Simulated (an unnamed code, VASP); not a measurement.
# Ti47In16P16 in two plane-wave programs, part 2 of 2

Wanted: the spread between two codes on one cell, functional and k mesh. The structure shown is the end of the VASP relaxation below.

VASP 6.6.1 and the unnamed code.

So far: The structure; VASP: relaxation, PBE.

In doubt: too few empty bands were carried, so the values of those runs are not to be relied on.

## Step 3: unnamed code: single point, PBE

Level of this step: the unnamed code beside VASP: Kohn-Sham DFT, plane waves, PBE (unnamed code).

The unnamed code runs on its default PAW (the set named soft_2) files.

The same cell, functional, mesh and smearing now go to the unnamed code, which takes its cutoff from its data sets.

Input file input.yaml:

```yaml
crystal:
  lattice:
    - [0.0, 9.1633453, 9.1633453]
    - [9.1633453, 0.0, 9.1633453]
    - [9.1633453, 9.1633453, 0.0]
  atoms:
    - { symbol: In, position: [0.0, 0.0, 0.00942558] }
    - { symbol: In, position: [0.49655466, 0.9997038, 0.00187077] }
    - { symbol: In, position: [0.9997038, 0.49655466, 0.00187077] }
    - { symbol: In, position: [0.0, 0.0, 0.49057442] }
    - { symbol: In, position: [0.24812923, 0.24812923, 0.2502962] }
    - { symbol: In, position: [0.5, 0.5, 0.99801186] }
    - { symbol: In, position: [0.50344534, 0.0002962, 0.49812923] }
    - { symbol: In, position: [0.75942558, 0.24057442, 0.25] }
    - { symbol: In, position: [0.0002962, 0.50344534, 0.49812923] }
    - { symbol: In, position: [0.24057442, 0.75942558, 0.25] }
    - { symbol: In, position: [0.24812923, 0.24812923, 0.75344534] }
    - { symbol: In, position: [0.5, 0.5, 0.50198814] }
    - { symbol: In, position: [0.75187077, 0.75187077, 0.2497038] }
    - { symbol: In, position: [0.74801186, 0.25198814, 0.75] }
    - { symbol: In, position: [0.25198814, 0.74801186, 0.75] }
    - { symbol: In, position: [0.75187077, 0.75187077, 0.74655466] }
    - { symbol: Ti, position: [0.5, 0.0, 0.25] }
    - { symbol: Ti, position: [0.0, 0.5, 0.25] }
    - { symbol: Ti, position: [0.0, 0.0, 0.75] }
    - { symbol: Ti, position: [0.25, 0.25, 0.5] }
    - { symbol: Ti, position: [0.5, 0.5, 0.25] }
    - { symbol: Ti, position: [0.5, 0.0, 0.75] }
    - { symbol: Ti, position: [0.75687022, 0.24312978, 0.49312978] }
    - { symbol: Ti, position: [0.0, 0.5, 0.75] }
    - { symbol: Ti, position: [0.24312978, 0.75687022, 0.49312978] }
    - { symbol: Ti, position: [0.23138358, 0.23138358, 0.01861642] }
    - { symbol: Ti, position: [0.5, 0.5, 0.75] }
    - { symbol: Ti, position: [0.76861642, 0.76861642, 0.48138358] }
    - { symbol: Ti, position: [0.75687022, 0.24312978, 0.00687022] }
    - { symbol: Ti, position: [0.24312978, 0.75687022, 0.00687022] }
    - { symbol: Ti, position: [0.75, 0.75, 0.0] }
    - { symbol: Ti, position: [0.0140892, 0.24395976, 0.00604024] }
    - { symbol: Ti, position: [0.5187239, 0.26697545, 0.98302455] }
    - { symbol: Ti, position: [0.01890197, 0.77128065, 0.98086751] }
    - { symbol: Ti, position: [0.98109803, 0.22871935, 0.51913249] }
    - { symbol: Ti, position: [0.26913249, 0.52105013, 0.23109803] }
    - { symbol: Ti, position: [0.47894987, 0.73086751, 0.02128065] }
    - { symbol: Ti, position: [0.52105013, 0.26913249, 0.47871935] }
    - { symbol: Ti, position: [0.73086751, 0.47894987, 0.26890197] }
    - { symbol: Ti, position: [0.9859108, 0.75604024, 0.49395976] }
    - { symbol: Ti, position: [0.24395976, 0.0140892, 0.2359108] }
    - { symbol: Ti, position: [0.26697545, 0.5187239, 0.7312761] }
    - { symbol: Ti, position: [0.4812761, 0.73302455, 0.51697545] }
    - { symbol: Ti, position: [0.75604024, 0.9859108, 0.2640892] }
    - { symbol: Ti, position: [0.73302455, 0.4812761, 0.7687239] }
    - { symbol: Ti, position: [0.22871935, 0.98109803, 0.77105013] }
    - { symbol: Ti, position: [0.77128065, 0.01890197, 0.72894987] }
    - { symbol: Ti, position: [0.24395976, 0.0140892, 0.00604024] }
    - { symbol: Ti, position: [0.77128065, 0.01890197, 0.98086751] }
    - { symbol: Ti, position: [0.26697545, 0.5187239, 0.98302455] }
    - { symbol: Ti, position: [0.22871935, 0.98109803, 0.51913249] }
    - { symbol: Ti, position: [0.52105013, 0.26913249, 0.23109803] }
    - { symbol: Ti, position: [0.73086751, 0.47894987, 0.02128065] }
    - { symbol: Ti, position: [0.75604024, 0.9859108, 0.49395976] }
    - { symbol: Ti, position: [0.0140892, 0.24395976, 0.2359108] }
    - { symbol: Ti, position: [0.26913249, 0.52105013, 0.47871935] }
    - { symbol: Ti, position: [0.47894987, 0.73086751, 0.26890197] }
    - { symbol: Ti, position: [0.5187239, 0.26697545, 0.7312761] }
    - { symbol: Ti, position: [0.73302455, 0.4812761, 0.51697545] }
    - { symbol: Ti, position: [0.9859108, 0.75604024, 0.2640892] }
    - { symbol: Ti, position: [0.98109803, 0.22871935, 0.77105013] }
    - { symbol: Ti, position: [0.4812761, 0.73302455, 0.7687239] }
    - { symbol: Ti, position: [0.01890197, 0.77128065, 0.72894987] }
    - { symbol: P, position: [0.06286104, 0.06286104, 0.18713896] }
    - { symbol: P, position: [0.62784925, 0.1187631, 0.1312369] }
    - { symbol: P, position: [0.1187631, 0.62784925, 0.1312369] }
    - { symbol: P, position: [0.1280003, 0.1280003, 0.6219997] }
    - { symbol: P, position: [0.3719997, 0.3719997, 0.3780003] }
    - { symbol: P, position: [0.6280003, 0.6280003, 0.1219997] }
    - { symbol: P, position: [0.62784925, 0.1187631, 0.62215075] }
    - { symbol: P, position: [0.8812369, 0.37215075, 0.3687631] }
    - { symbol: P, position: [0.1187631, 0.62784925, 0.62215075] }
    - { symbol: P, position: [0.37215075, 0.8812369, 0.3687631] }
    - { symbol: P, position: [0.36396152, 0.36396152, 0.88603848] }
    - { symbol: P, position: [0.63603848, 0.63603848, 0.61396152] }
    - { symbol: P, position: [0.93713896, 0.93713896, 0.31286104] }
    - { symbol: P, position: [0.8812369, 0.37215075, 0.87784925] }
    - { symbol: P, position: [0.37215075, 0.8812369, 0.87784925] }
    - { symbol: P, position: [0.8719997, 0.8719997, 0.8780003] }
hamiltonian:
  xc: pbe
  pseudopotentials: { kind: paw }
kpoints:
  mp_grid: { grid: [2, 2, 2] }
scf:
  occupations: { method: methfessel_paxton, width: 0.2 }
  n_extra_bands: 23
output:
  forces: true
  eigenvalues: true
```

Launch:

```sh
$ dft run input.yaml --threads 16 --pin off --max-ram 36864MiB --backend cpu --events-out ev --progress --plain --runs-dir out
```

Numbers of over 12 decimals in the logs are rounded to 6 here.

Output:

```text
scf.n_extra_bands = 23 over 426 filled bands (N_el = 852.0): the run solves 449 bands
Engine: dft, aarch64-unknown-linux-gnu
Pseudopotentials: kind: paw
Pseudopotential: In, paw, valence charge 13, recommended cutoff 420 eV (normal), In.paw
Pseudopotential: Ti, paw, valence charge 12, recommended cutoff 420 eV (normal), Ti.paw
Pseudopotential: P, paw, valence charge 5, recommended cutoff 420 eV (normal), P.paw
Functional definition: PBE
  parameter kappa = 0.804
  parameter beta = 0.066725
  exchange = pbe_x(kappa = kappa, mu = beta*pi^2/3)
  correlation = pbe_c(beta = beta)
Crystal: 79 atoms, lattice volume = 1538.835 Å³
Basis set: ecut = 420 eV, 30155 PW (Γ), exchange–correlation on 180×180×180 points (8 copies of the dense FFT grid, shifted against one another)
Bands: 449, of which v1, the nominal top of the filled ones, is band 426 counted from 1 (425 counted from 0)
Symmetry: 16 space group operations
Space group: I4/mmm (ITA 139), of the structure as read, at distance tolerance 1.2e-4 Å
k-points: 4 of 8
Non-local potential: In, projectors of the file, l = 0: 2, l = 1: 2, l = 2: 2, l = 3: 2
Non-local potential: Ti, projectors of the file, l = 0: 3, l = 1: 2, l = 2: 3, l = 3: 1
Non-local potential: P, projectors of the file, l = 0: 2, l = 1: 2, l = 2: 2
PAW form: soft (Blöchl's): semilocal exchange-correlation on the pseudo side does not see the compensation charge
PAW one-centre angular grid: In, 590 points (default); XC on 64 Gauss nodes
PAW one-centre angular grid: Ti, 590 points (default); XC on 64 Gauss nodes
PAW one-centre angular grid: P, 110 points (default); XC on 64 Gauss nodes
Initial density: superposition of atomic densities (neutral atoms: chi_scale 0, normalization atom), corrected by the library's trained network
Initial wavefunctions: pseudopotential atomic-orbital guess
Functional: x = pbe(κ = 0.804, μ = 0.219515), c = pbe(β = 0.066725)
SCF iter   1: F=—  HF=-219173.020492 eV  |F-HF|=—  |Δ(HF+E_count)|=         —  Δρ=8.19e-3  dr2=2.83e0  ethr=1.77e-3  ⟨swp⟩=6.5  Hψ=8310  notcnv=0
preconditioner: auto → Kerker (q_TF=auto, 2.472 Å⁻¹)  [metal: Δε(μ)=0.007 eV  Ē_g=7.328 eV  σ=0.200 eV  W_gap=0.03  n_scr=410 (ndim 8)  ℏωp=20.7 eV  f_vac=0.000  D(μ)=70.27/eV (n_scr^D=608)]
SCF iter   2: F=—  HF=-219172.856206 eV  |F-HF|=—  |Δ(HF+E_count)|=   1.64e-1  S|Δr|=    0.00e0  Δρ=3.02e-3  dr2=2.78e-1  ethr=3.33e-4  ⟨swp⟩=1.8  Hψ=2292  notcnv=0
SCF iter   3: F=—  HF=-219172.840354 eV  |F-HF|=—  |Δ(HF+E_count)|=   1.59e-2  S|Δr|=    0.00e0  Δρ=1.48e-3  dr2=1.05e-1  ethr=3.26e-5  ⟨swp⟩=2.0  Hψ=2196  notcnv=0
SCF iter   4: F=—  HF=-219172.832873 eV  |F-HF|=—  |Δ(HF+E_count)|=   7.48e-3  S|Δr|=    0.00e0  Δρ=5.59e-4  dr2=1.50e-2  ethr=1.24e-5  ⟨swp⟩=2.0  Hψ=2264  notcnv=0
SCF iter   5: F=—  HF=-219172.831150 eV  |F-HF|=—  |Δ(HF+E_count)|=   1.72e-3  S|Δr|=    0.00e0  Δρ=3.50e-4  dr2=6.03e-3  ethr=1.76e-6  ⟨swp⟩=3.0  Hψ=2430  notcnv=0
SCF iter   6: F=—  HF=-219172.830805 eV  |F-HF|=—  |Δ(HF+E_count)|=   3.45e-4  S|Δr|=    0.00e0  Δρ=1.66e-4  dr2=9.01e-4  ethr=7.08e-7  ⟨swp⟩=2.0  Hψ=2195  notcnv=0
SCF iter   7: F=—  HF=-219172.830716 eV  |F-HF|=—  |Δ(HF+E_count)|=   8.91e-5  S|Δr|=    0.00e0  Δρ=5.68e-5  dr2=1.38e-4  ethr=1.06e-7  ⟨swp⟩=3.0  Hψ=2481  notcnv=0
SCF iter   8: F=—  HF=-219172.830700 eV  |F-HF|=—  |Δ(HF+E_count)|=   1.65e-5  S|Δr|=    0.00e0  Δρ=2.20e-5  dr2=1.79e-5  ethr=1.62e-8  ⟨swp⟩=2.8  Hψ=2262  notcnv=0
SCF iter   9: F=—  HF=-219172.831920 eV  |F-HF|=—  |Δ(HF+E_count)|=   1.22e-3  S|Δr|=    0.00e0  Δρ=1.35e-5  dr2=6.06e-6  ethr=2.10e-9  ⟨swp⟩=3.2  Hψ=2519  notcnv=0
SCF iter  10: F=—  HF=-219172.831920 eV  |F-HF|=—  |Δ(HF+E_count)|=   2.81e-7  S|Δr|=    0.00e0  Δρ=5.32e-6  dr2=1.51e-6  ethr=7.12e-10  ⟨swp⟩=2.0  Hψ=2236  notcnv=0
SCF iter  11: F=—  HF=-219172.831920 eV  |F-HF|=—  |Δ(HF+E_count)|=   7.12e-8  S|Δr|=    0.00e0  Δρ=2.10e-6  dr2=1.94e-7  ethr=1.78e-10  ⟨swp⟩=2.2  Hψ=2214  notcnv=0
SCF iter  12: F=-219172.831919 eV  HF=-219172.831920 eV  |F-HF|=6.67e-8  |Δ(HF+E_count)|=   7.86e-9  S|Δr|=    0.00e0  Δρ=1.44e-6  dr2=7.16e-8  ethr=1.17e-11  ⟨swp⟩=4.5  Hψ=5737  notcnv=0
WARN: the bands leave out some 3.342e-3 electrons a cell, over the threshold 1e-3 (by scf.eigensolver.empty_state_threshold): the first level above them, at 11.7581 eV, would hold -3.882e-3 of 2 at k-index 3, k = (-0.5000, -0.5000, 0.0000) — raise scf.n_extra_bands (try 512 bands in all)
SCF 1 converged in 12 iterations: F = -219172.831919 eV  dr2 = 7.16e-8
  greatest PAW one-centre occupation: 0.999 electrons in one spin orbital (limit 2), on the Ti atom at site 20 (counted from 0), in its partial waves of l = 0
SCF converged after 12 iterations
Stability not checked: this state was not tested for a lower state beside it, because cold or Methfessel-Paxton smearing, or corrected tetrahedra, fill the levels in a way that the test cannot read (fill_not_monotonic; see scf.lower_state_search)
Free energy (F): -219172.831919 eV
Harris-Foulkes:  -219172.831920 eV  (|F-HF|=6.67e-8)
Internal energy: -219172.847277 eV  (E = F + TS)
E sigma→0 (E₀):  -219172.835759 eV
Entropy (-TS):   0.015357 eV (0.194 meV/atom)
Fermi energy:    11.281953 eV
Step filling:    the computed levels leave a gap of 0.0027 eV = 0.0 smearing widths at the electron count; against every level under it full and every level over it empty, smearing changes F+E_penalty+E_count by -4.859 meV and its σ→0 estimate by -8.698 meV
--- Per-component energies (eV) ---
  E_band       = -8502.863487
  E_kinetic    = 17840.296825
  E_local      = -63597.576271  (includes V_loc(G=0)·N_el)
  E_nonlocal   = 6815.450803
  E_hartree    = 25883.118497
  E_xc         = -9024.470246
  E_vxc        = -8312.655576  (∫ρ·V_xc dr)
  E_paw        = -124834.085319  (= ΣΔE_a)
  E_vpaw       = -13014.620223  (= ΣTr[D̂ρ^β])
  E_aug_tail   = 0.006201  (compensation charges beyond the density's cutoff)
  E_ewald      = -72255.587765
  E_smearing   = 0.015357  (= −TS)
  E_closure    = 0.000000  (closes the sum)
  Σ components = -219172.831919   (vs F -219172.831919, Δ=0.00e0)
--- Forces (eV/Å), atoms counted from 1 ---
  atom   1  In    -0.03366736    -0.03366736     0.00000000
  atom   2  In    -0.00408769     0.00408769     0.00953963
  atom   3  In     0.00408769    -0.00408769     0.00953963
  atom   4  In     0.03366736     0.03366736     0.00000000
  atom   5  In     0.00408769     0.00408769     0.00953963
  atom   6  In     0.00945459     0.00945459    -0.00000000
  atom   7  In     0.00408769    -0.00408769    -0.00953963
  atom   8  In     0.03366736    -0.03366736    -0.00000000
  atom   9  In    -0.00408769     0.00408769    -0.00953963
  atom  10  In    -0.03366736     0.03366736    -0.00000000
  atom  11  In    -0.00408769    -0.00408769     0.00953963
  atom  12  In    -0.00945459    -0.00945459    -0.00000000
  atom  13  In    -0.00408769    -0.00408769    -0.00953963
  atom  14  In    -0.00945459     0.00945459     0.00000000
  atom  15  In     0.00945459    -0.00945459    -0.00000000
  atom  16  In     0.00408769     0.00408769    -0.00953963
  atom  17  Ti     0.00000000     0.00000000    -0.00000000
  atom  18  Ti     0.00000000     0.00000000    -0.00000000
  atom  19  Ti    -0.00000000     0.00000000     0.00000000
  atom  20  Ti     0.00000000     0.00000000     0.00000000
  atom  21  Ti    -0.00000000     0.00000000     0.00000000
  atom  22  Ti     0.00000000     0.00000000     0.00000000
  atom  23  Ti    -0.05288336     0.00000000    -0.00000000
  atom  24  Ti     0.00000000     0.00000000    -0.00000000
[...]
atom  72  P      0.00000000     0.00940698     0.00711869
  atom  73  P     -0.00000000     0.00940698    -0.00711869
  atom  74  P      0.00000000    -0.00000000     0.01695305
  atom  75  P      0.00000000     0.00000000    -0.01695305
  atom  76  P      0.00000000     0.00000000    -0.06683208
  atom  77  P     -0.00000000    -0.00940698    -0.00711869
  atom  78  P     -0.00940698    -0.00000000    -0.00711869
  atom  79  P     -0.00000000    -0.00000000    -0.02367723
  max |Σ_I F_I| component: 2.78e-16 eV/Å
--- Band table (eV) ---
  k-point 0: bands = [... 422 lower, 11.0430, 11.1105, 11.1636, 11.1636, 11.1996, 11.2510, 11.2678, 11.3001, ... 19 higher]
  k-point 1: bands = [... 422 lower, 11.1820, 11.2207, 11.2275, 11.2489, 11.2566, 11.3331, 11.3629, 11.3653, ... 19 higher]
  k-point 2: bands = [... 422 lower, 11.2043, 11.2651, 11.2749, 11.2828, 11.3194, 11.3728, 11.3970, 11.4340, ... 19 higher]
  k-point 3: bands = [... 422 lower, 11.2356, 11.2606, 11.2754, 11.2754, 11.3219, 11.3439, 11.3806, 11.3806, ... 19 higher]
```

Elapsed: 32 s, on 16 threads of Arm Neoverse V2, shared host; peak memory 14 GiB.

## Step 4: Differences

Known differences besides the potentials themselves: the data sets hold 852 valence electrons in the unnamed code (default PAW (the set named soft_2) files) and 316 in VASP; the cutoff is 420 eV in the unnamed code and 300 eV in VASP (PREC = Normal, projectors in real space); VASP leaves aspherical gradient terms in its spheres out (LASPH is not set), the unnamed code keeps them; the unnamed code's log warns that its bands leave out some electrons. Total energies have different zeros and are not compared.

At this near-relaxed geometry the largest component of a force difference is 220 meV/Å. VASP's last cycles still show a density residual of 5e-03, so its state may not be settled.

## Step 5: Further runs

Further runs change the set-up of one program: the unnamed code's method, potentials or start, or VASP's data sets, cutoff or form of LDA. The table gives the unnamed code less VASP for each quantity, since a change that brings one quantity closer may part another.

```
                                    run  r.m.s. force difference (meV/Å)
                               as above                               36
The unnamed code's larger PAW set (cutoff 910 eV)                               36
```

The further unnamed-code run took 2.6 min on 16 threads of Arm Neoverse V2, shared host.

## Step 6: Summary of results

| Quantity | Value |
| --- | --- |
| r.m.s. force difference (single point, PBE) | 36 meV/Å |

What this shows: The r.m.s. force difference is 36 meV/Å (single point, PBE), beyond the 12 meV/Å picked in this series as the mark of a large difference. For single point, PBE, no further run moves any of the tabulated differences by more than a quarter of its size. 1 further run of this series is not shown here. Such differences can come from data sets, numerical settings and the points named under the comparisons, not from the functional's error against experiment.

[Lines on the potential files, build, host, timing and source positions are cut from VASP's logs without a mark.]

[Logs are printed without paths, hosts, clocks, repeated set-up lines and the standing remarks that a program may print on its own settings, such as how far it seeks lower states.]

[Hosts, paths, dates, database ids (printed as entryN), source tags and the programs' standing remarks are cut or masked in the printed files.]

[The remark on too few empty bands rests on warnings of the unnamed-code runs; the VASP runs of these pairs gave none.]
